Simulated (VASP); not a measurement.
A run of VASP 6.6.1 is set up as follows.

POSCAR

```
SrMg
1.0
    4.0516743361      0.0000000000      0.0000000000
   -2.0258371681      3.5088529030      0.0000000000
    0.0000000000      0.0000000000      5.5893800000
Sr Mg
1 1
Direct
    0.0000000000      0.0000000000      0.0000000000
    0.6666666700      0.3333333300      0.5000000000
```

The input INCAR.step1:

```
PREC     = Accurate       # precision mode
ENCUT    = 520            # plane-wave cutoff, eV
ISMEAR   = 0              # smearing method
SIGMA    = 0.1            # smearing width, eV
LREAL    = F              # projectors in reciprocal space
LASPH    = T              # aspherical terms in the spheres
NELM     = 100            # most SCF steps
NBANDS   = 13             # bands
GGA      = PE             # functional
ALGO     = Normal         # electronic algorithm
EDIFF    = 1E-4           # SCF threshold, eV
LWAVE    = T              # write WAVECAR
LCHARG   = F              # write CHGCAR
```

The input INCAR.step2:

```
PREC     = Accurate       # precision mode
ENCUT    = 520            # plane-wave cutoff, eV
EDIFF    = 1E-6           # SCF threshold, eV
ISMEAR   = 0              # smearing method
SIGMA    = 0.1            # smearing width, eV
LREAL    = F              # projectors in reciprocal space
LASPH    = T              # aspherical terms in the spheres
NELM     = 100            # most SCF steps
ALGO     = Normal         # electronic algorithm
ISIF     = 2              # what is computed and relaxed
LWAVE    = F              # write WAVECAR
LCHARG   = T              # write CHGCAR
METAGGA  = R2SCAN         # meta-GGA
LMIXTAU  = T            
LELF     = T              # ELF
LVHAR    = T            
NBANDS   = 13             # bands
ISTART   = 1
```

Contents of KPOINTS:

```
regular mesh
0
Gamma
  6 6 4
```

Potentials or basis: VASP PAW PBE potentials, release 64 (Sr_sv, Mg).

Command:

```console
$ cat potpaw_PBE.64/Sr_sv/POTCAR potpaw_PBE.64/Mg/POTCAR > POTCAR
$ cp INCAR.step1 INCAR
$ mpirun -np 1 vasp_std > vasp.out
$ cp INCAR.step2 INCAR
$ mpirun -np 1 vasp_std > vasp.out
```

(1) Estimate the band gap on the k mesh.

(2) What does it give for the pressure?

Results:

(1) none (metal or under the smearing width).

(2) 0.1 GPa.

Caveat: the PAW data sets were made with another functional, which shifts forces and pressure a little.

The r2SCAN single point behind this (2 atoms in its input) took 45 s (wall time) on one MPI rank of Intel Xeon 6975P-C (Granite Rapids). The host was shared, so the time is rough.
